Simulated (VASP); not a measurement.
# Mg3Ti5N8 (P1) in VASP: single point with PBE

Aim: the single point of Mg3Ti5N8 with PBE.

Everything below comes from runs of VASP 6.6.1. Logs are shortened: lines on timing, memory, paths and dates and some standing lists are left out, and cuts for length are marked.

### Step 1. The cell of the first run

The typed cell holds 32 atoms: a = 4.269 Å, b = 8.562 Å, c = 8.546 Å, α = 90.02°, β = 90.00°, γ = 90.00°.

### Step 2. Single point, PBE

Contents of INCAR:

```
SYSTEM = Mg3Ti5N8
PREC = Accurate
ENCUT = 520
EDIFF = 1E-6
ISMEAR = 1
SIGMA = 0.15
LREAL = Auto
LASPH = .True.
NELM = 80
ALGO = Normal
ISIF = 2
LWAVE = .False.
LCHARG = .False.
GGA = PE
NBANDS = 128
KPAR = 4
```

Contents of KPOINTS:

```
Automatic mesh
0
Gamma
  6 3 3
  0.5 0 0
```

Contents of POSCAR:

```
Mg3Ti5N8
1.0
    4.2687080000      0.0000860000     -0.0000140000
    0.0001720000      8.5616360000     -0.0013960000
   -0.0000270000     -0.0013960000      8.5461750000
N Mg Ti
16 6 10
Direct
    0.4985200000     -0.0004000000      0.9998000000
    0.4985700000      0.2407600000      0.2485200000
    0.9985700000      0.9987100000      0.2492000000
    0.9985600000      0.2478800000      0.9994600000
    0.4984800000      0.0034600000      0.5008500000
    0.4985400000      0.2484500000      0.7498600000
   -0.0014700000      0.9951500000      0.7520400000
    0.9982600000      0.2381800000      0.5013800000
    0.4985300000      0.4995800000     -0.0045200000
    0.4985700000      0.7586300000      0.2390100000
   -0.0014500000      0.5006300000      0.2375100000
   -0.0014600000      0.7516700000     -0.0058500000
    0.4984800000      0.4878500000      0.5101900000
    0.4985300000      0.7485600000      0.7541000000
   -0.0014900000      0.5065300000      0.7573600000
    0.9985000000      0.7588800000      0.5109400000
    0.9985600000      0.2526400000      0.2524600000
   -0.0014500000      0.2527000000      0.7495800000
    0.9985500000      0.7467600000      0.2542900000
    0.4985400000      0.4986100000      0.2540300000
    0.9985300000      0.4982700000      0.4945600000
    0.4985200000      0.7443400000      0.4941300000
    0.9985500000      1.0010600000      0.0029300000
    0.4984800000      1.0004800000      0.2504600000
    0.4985400000      0.2480300000      1.0040300000
    0.9985800000      0.9986500000      0.4980100000
    0.4985000000      0.9990900000      0.7494300000
    0.4989300000      0.2508300000      0.5022800000
   -0.0014600000      0.4974800000      0.0146300000
    0.4985300000      0.7497400000      1.0094900000
    0.9985100000      0.7459700000      0.7413900000
    0.4985200000      0.5002600000      0.7451000000
```

Potentials or basis: VASP PAW PBE potentials, release 64 (N, Mg, Ti_sv).

On the command line:

```console
> cat potpaw_PBE.64/N/POTCAR potpaw_PBE.64/Mg/POTCAR potpaw_PBE.64/Ti_sv/POTCAR > POTCAR
> mpirun -np 4 vasp_std > vasp.out
```

OUTCAR:

```text
SYSTEM = Mg3Ti5N8
   PREC = Accurate
   ENCUT = 520
   EDIFF = 1E-6
   ISMEAR = 1
   LREAL = Auto
   LASPH = .True.
   NELM = 80
   ISIF = 2
   GGA = PE

 ion  position               nearest neighbor table
   1  0.499  1.000  1.000-  25 2.13  23 2.13  23 2.13  27 2.14  30 2.14  24 2.14
   2  0.499  0.241  0.249-  24 2.06  25 2.09  17 2.14  17 2.14  28 2.17  20 2.21
   3  0.999  0.999  0.249-  23 2.10  26 2.13  24 2.13  24 2.13  19 2.16  17 2.17
   4  0.999  0.248  0.999-  23 2.11  25 2.13  25 2.13  18 2.14  29 2.14  17 2.16
   5  0.498  0.003  0.501-  28 2.12  27 2.12  26 2.13  26 2.14  24 2.14  22 2.22
   6  0.499  0.248  0.750-  28 2.12  18 2.13  18 2.13  27 2.13  32 2.16  25 2.17
[... 8 lines left out ...]
  15  0.999  0.507  0.757-  31 2.05  32 2.14  32 2.14  18 2.17  29 2.20  21 2.25
  16  0.998  0.759  0.511-  31 1.97  26 2.06  22 2.14  22 2.14  19 2.20  21 2.24
  17  0.999  0.253  0.252-  11 2.13   8 2.13   2 2.14   2 2.14   4 2.16   3 2.17  29 2.92  21 2.95
[... 7 lines left out ...]
  21  0.999  0.498  0.495-  13 2.14  13 2.14  11 2.20   8 2.23  16 2.24  15 2.25  17 2.95  19 2.96
                            20 2.96  20 2.96  31 2.99  22 3.00  22 3.00  28 3.01  28 3.01  32 3.02
  22  0.499  0.744  0.494-  16 2.14  16 2.14  10 2.18  13 2.20   5 2.22  14 2.22  20 2.94  19 2.96
                            19 2.96  32 3.00  21 3.00  21 3.00  31 3.00  31 3.00  24 3.02  26 3.05
  23  0.999  0.001  0.003-   3 2.10   4 2.11   1 2.13   1 2.13  12 2.14   7 2.14  17 3.03  18 3.05
                            19 3.06
  24  0.498  0.000  0.250-   2 2.06  10 2.07   3 2.13   3 2.13   5 2.14   1 2.14  22 3.02  17 3.04
                            17 3.04  19 3.05  19 3.05
  25  0.499  0.248  0.004-   2 2.09   1 2.13   4 2.13   4 2.13   9 2.15   6 2.17  17 3.01  17 3.01
                            20 3.03  18 3.05  18 3.05
  26  0.999  0.999  0.498-   8 2.05  16 2.06   3 2.13   5 2.13   5 2.14   7 2.17  19 3.00  17 3.02
                            22 3.05  22 3.05  18 3.06
  27  0.498  0.999  0.749-   5 2.12   7 2.13   7 2.13   6 2.13   1 2.14  14 2.15  18 3.04  18 3.04
                            22 3.08
  28  0.499  0.251  0.502-  13 2.03   6 2.12   5 2.12   8 2.13   8 2.14   2 2.17  20 3.00  18 3.00
                            18 3.00  21 3.01  21 3.01  17 3.02  17 3.02
  29  0.999  0.497  0.015-  11 1.90   9 2.14   9 2.14   4 2.14  12 2.18  15 2.20  17 2.92  20 2.96
                            20 2.96  19 2.96  18 3.09
  30  0.499  0.750  0.009-  10 1.96  12 2.14  12 2.14   1 2.14   9 2.15  14 2.18  19 2.99  19 2.99
                            20 3.00
  31  0.999  0.746  0.741-  16 1.97  15 2.05   7 2.14  14 2.14  14 2.14  12 2.16  21 2.99  22 3.00
                            22 3.00
  32  0.499  0.500  0.745-  13 2.01  14 2.13  15 2.14  15 2.14   9 2.14   6 2.16  22 3.00  18 3.01
                            18 3.01  21 3.02  21 3.02

  LATTYP: Found a triclinic cell.
 ALAT       =     9.5529318554
 B/A-ratio  =     1.2661118128
 C/A-ratio  =     0.4468479484
 COS(alpha) =     0.0000239300
 COS(beta)  =     0.4468421851
 COS(gamma) =     0.6319219918

  Lattice vectors:

 A1 = (  -4.2686810000,   0.0013100000,  -8.5461610000)
 A2 = (  -0.0001450000,  -8.5602400000,  -8.5447790000)
 A3 = (  -4.2687080000,  -0.0000860000,   0.0000140000)

Analysis of symmetry for initial positions (statically):
=====================================================================
 Subroutine PRICEL returns:
 Original cell was already a primitive cell.

 Routine SETGRP: Setting up the symmetry group for a
 triclinic supercell.

 Subroutine GETGRP returns: Found  1 space group operations
 (whereof  1 operations were pure point group operations)
 out of a pool of  2 trial point group operations.

The static configuration has the point symmetry C_1 .

Analysis of symmetry for dynamics (positions and initial velocities):
=====================================================================
 Subroutine PRICEL returns:
 Original cell was already a primitive cell.

 Routine SETGRP: Setting up the symmetry group for a
 triclinic supercell.

 Subroutine GETGRP returns: Found  1 space group operations
 (whereof  1 operations were pure point group operations)
 out of a pool of  2 trial point group operations.

The dynamic configuration has the point symmetry C_1 .

 Subroutine INISYM returns: Found  1 space group operations
 (whereof  1 operations are pure point group operations),
 and found     1 'primitive' translations

[... 86 lines left out ...]

Automatic generation of k-mesh.
 Grid dimensions read from file:
 generate k-points for:    6    3    3

 Generating k-lattice:

  Cartesian coordinates                     Fractional coordinates (reciprocal lattice)
     0.039043820 -0.000000784  0.000000123     0.166666667  0.000000000  0.000000000
    -0.000000784  0.038933370  0.000006360     0.000000000  0.333333333 -0.000000000
     0.000000128  0.000006360  0.039003805     0.000000000  0.000000000  0.333333333

  Length of vectors
     0.039043820  0.038933371  0.039003805

  Shift w.r.t. Gamma in fractional coordinates (k-lattice)
     0.500000000  0.000000000  0.000000000

 Subroutine IBZKPT returns following result:
 ===========================================

 Found     27 irreducible k-points:

 Following reciprocal coordinates:
            Coordinates               Weight
  0.083333 -0.000000  0.000000      2.000000
  0.250000  0.000000 -0.000000      2.000000
  0.416667 -0.000000 -0.000000      2.000000
  0.083333  0.333333 -0.000000      2.000000
  0.250000  0.333333  0.000000      2.000000
  0.416667  0.333333 -0.000000      2.000000
[... 16 lines left out ...]
  0.250000 -0.333333  0.333333      2.000000
  0.416667 -0.333333  0.333333      2.000000
 [... further k-points ...]
   k-points           NKPTS =     27   k-points in BZ     NKDIM =     27   number of bands    NBANDS=    128
   number of dos      NEDOS =    301   number of ions     NIONS =     32
   total plane-waves  NPLWV = 131072
   dimension x,y,z NGX =    32 NGY =   64 NGZ =   64
   dimension x,y,z NGXF=    64 NGYF=  128 NGZF=  128
   ions per type =              16   6  10
   NGX,Y,Z   is equivalent  to a cutoff of  12.46, 12.43, 12.45 a.u.
   NGXF,Y,Z  is equivalent  to a cutoff of  24.92, 24.85, 24.90 a.u.
 SYSTEM =  Mg3Ti5N8
   PREC   = accura    normal or accurate (medium, high low for compatibility)
   ISTART =      0    job   : 0-new  1-cont  2-samecut
   ICHARG =      2    charge: 1-file 2-atom 10-const
   ISPIN  =      1    spin polarized calculation?
   LNONCOLLINEAR =      F non collinear calculations
   LSORBIT =      F    spin-orbit coupling
   LASPH  =      T    aspherical Exc in radial PAW
   ENCUT  =  520.0 eV  38.22 Ry    6.18 a.u.   7.94 15.92 15.89*2*pi/ulx,y,z
   NELM   =     80;   NELMIN=  2; NELMDL= -5     # of ELM steps
   EDIFF  = 0.1E-05   stopping-criterion for ELM
   LREAL  =      T    real-space projection
   EDIFFG = 0.1E-04   stopping-criterion for IOM
   NSW    =      0    number of steps for IOM
   IBRION =     -1    ionic relax: 0-MD 1-quasi-New 2-CG
   NFREE  =      0    steps in history (QN), initial steepest desc. (CG)
   ISIF   =      2    stress and relaxation
   ISYM   =      2    0-nonsym 1-usesym 2-fastsym
   POTIM  = 0.5000    time-step for ionic-motion
   TEBEG  =    0.0;   TEEND  =   0.0 temperature during run
   PSTRESS=    0.0 pullay stress
   NELECT =     212.0000    total number of electrons
   NUPDOWN=      -1.0000    fix difference up-down
   EMIN   =  10.00;   EMAX   =-10.00  energy-range for DOS
   EFERMI =   0.00;   METHOD = LEGACY
   ISMEAR =     1;   SIGMA  =   0.15  broadening in eV -4-tet -1-fermi 0-gaus
   EFERMI_NEDOS =   21; number of points for ismear=-14 and -15
   IALGO  =     38    algorithm
   IMIX   =      4    mixing-type and parameters
     AMIX     =   0.40;   BMIX     =  1.00
     AMIX_MAG =   1.60;   BMIX_MAG =  1.00
  volume/ion in A,a.u.               =       9.76        65.87
  Fermi-wavevector in a.u.,A,eV,Ry     =   1.438727  2.718800 28.163189  2.069936
  Thomas-Fermi vector in A             =   2.557662
   LORBIT       =      0    0 simple, 1 ext, 2 COOP (PROOUT), +10 PAW based schemes
   GGA     = PE    functional components
   LHFCALC =     F    Hartree Fock is set to
   AEXX    =    0.0000 exact exchange contribution
   IVDW    =     0    specifies the selected vdW correction
   LEPSILON=     F    determine dielectric tensor
   LRPA    =     F    only Hartree local field effects (RPA)
 non-spin polarized calculation
 Methfessel and Paxton  Order N= 1 SIGMA  =   0.15
  energy-cutoff  :      520.00
  volume of cell :      312.34
 maximum number of plane-waves:      8428
   NGX = 15   NGY = 31   NGZ = 31

 number of electron     211.9999968 magnetization

 Free energy of the ion-electron system (eV)
  ---------------------------------------------------
  ext. energy  EPLUGINS =         0.00000000
  ---------------------------------------------------
  free energy    TOTEN  =      -266.34019928 eV

  energy without entropy =     -266.32028225  energy(sigma->0) =     -266.33356027

 E-fermi :   8.6662     XC(G=0): -12.1994

 val. band max:        8.6493469983   @ k =  -0.2500   0.3333   0.0000
 cond. band min:       8.6677455889   @ k =   0.4167   0.3333  -0.0000
 fundamental gap:      0.0183985906
 Fermi energy:         8.6661815504

 k-point     1 :       0.0833   -0.0000    0.0000
  band No.  band energies     occupation
      1     -49.1458      2.00000
      2     -49.1291      2.00000
      3     -49.1135      2.00000
      4     -49.0786      2.00000
      5     -49.0626      2.00000
      6     -49.0495      2.00000
[... 2893 lines left out ...]
    117      10.3787     -0.00000
    118      10.4254     -0.00000

 [... further k-points ...]

 [bands above 118 left out]

------------------------ aborting loop because EDIFF is reached ----------------------------------------

  FORCE on cell =-STRESS in cart. coord.  units (eV):
  Direction    XX          YY          ZZ          XY          YZ          ZX
  --------------------------------------------------------------------------------------
  -------------------------------------------------------------------------------------
  Total       -0.0252397      0.0118865      0.1177775     -0.0091224      0.0397779      0.0137353
  in kB       -0.1294699      0.0609733      0.6041543     -0.0467947      0.2040455      0.0704571
  external PRESSURE =       0.1785526 kB  Pullay stress =       0.0000000 kB

 VOLUME and BASIS-vectors are now :
 -----------------------------------------------------------------------------
  energy-cutoff  :      520.00
  volume of cell :      312.34
      direct lattice vectors                 reciprocal lattice vectors
     4.268708000  0.000086000 -0.000014000     0.234262920 -0.000004706  0.000000739
     0.000172000  8.561636000 -0.001396000    -0.000002353  0.116800110  0.000019079
    -0.000027000 -0.001396000  8.546175000     0.000000383  0.000019079  0.117011415

 POSITION                                       TOTAL-FORCE (eV/Angst)
 -----------------------------------------------------------------------------------
      2.12818      8.55686      8.54306         0.001481     -0.000800     -0.004642
      2.12828      2.06100      2.12355         0.000385      0.032820      0.001021
      4.26277      8.55033      2.12830         0.000971     -0.000441      0.002857
      4.26258      2.12095      8.54120         0.000258      0.004316     -0.004841
      2.12785      0.02897      4.28034         0.002093     -0.023827     -0.000570
      2.12814      2.12613      6.40808         0.000232      0.001771      0.004064
[... 24 lines left out ...]
      4.26246      6.38577      6.33499         0.003584      0.000103      0.002177
      2.12810      4.28205      6.36705        -0.002216      0.004399      0.000045
 -----------------------------------------------------------------------------------
    total drift:                               -0.045767     -0.001814      0.031959

  FREE ENERGIE OF THE ION-ELECTRON SYSTEM (eV)
  ---------------------------------------------------
  free  energy   TOTEN  =      -266.3401992817 eV

  energy  without entropy=     -266.3202822525  energy(sigma->0) =     -266.33356027
```

Wall time 11 min (4 MPI ranks of Intel Xeon Platinum 8175M at 2.50GHz (Skylake/Cascade Lake), shared host); peak memory 0.8 GiB.

What came out:

- Free energy: -266.3402 eV
- Pressure: 0.0 GPa
- Largest force: 0.059 eV/Å
- Band gap on the k mesh: zero (bands 106 and 107 overlap by 1.59 eV)

Forces in eV/Å, atoms in the order of the input:
```
N    0.001 -0.001 -0.005
N    0.000  0.033  0.001
N    0.001  0.000  0.003
N    0.000  0.004 -0.005
N    0.002 -0.024 -0.001
N    0.000  0.002  0.004
N    0.001  0.026 -0.001
N    0.003  0.032 -0.001
N    0.002 -0.001  0.022
N    0.000 -0.032  0.040
N    0.001 -0.004  0.059
N    0.002 -0.001  0.018
N    0.002  0.033 -0.043
N    0.001 -0.001 -0.018
N    0.001 -0.030 -0.028
N    0.002 -0.035 -0.044
Mg   0.001 -0.003 -0.001
Mg   0.001  0.002  0.002
Mg   0.002  0.007 -0.004
Mg   0.002 -0.003 -0.005
Mg   0.001  0.000  0.007
Mg   0.002  0.004  0.004
Ti  -0.008  0.008  0.016
Ti  -0.004  0.003  0.017
Ti   0.005  0.006  0.009
Ti  -0.011 -0.016 -0.015
Ti  -0.001 -0.012 -0.010
Ti  -0.009  0.015  0.006
Ti  -0.002 -0.007 -0.027
Ti  -0.001 -0.009 -0.004
Ti   0.004  0.000  0.002
Ti  -0.002  0.004  0.000
```

Levels at points of the mesh, in eV from the Fermi level:
```tsv
k point	band 103	band 104	band 105	band 106	band 107	band 108	band 109	band 110
(0.08, 0.00, 0.00)	-1.41	-1.29	-1.07	-1.03	-0.72	-0.41	0.12	0.20
```
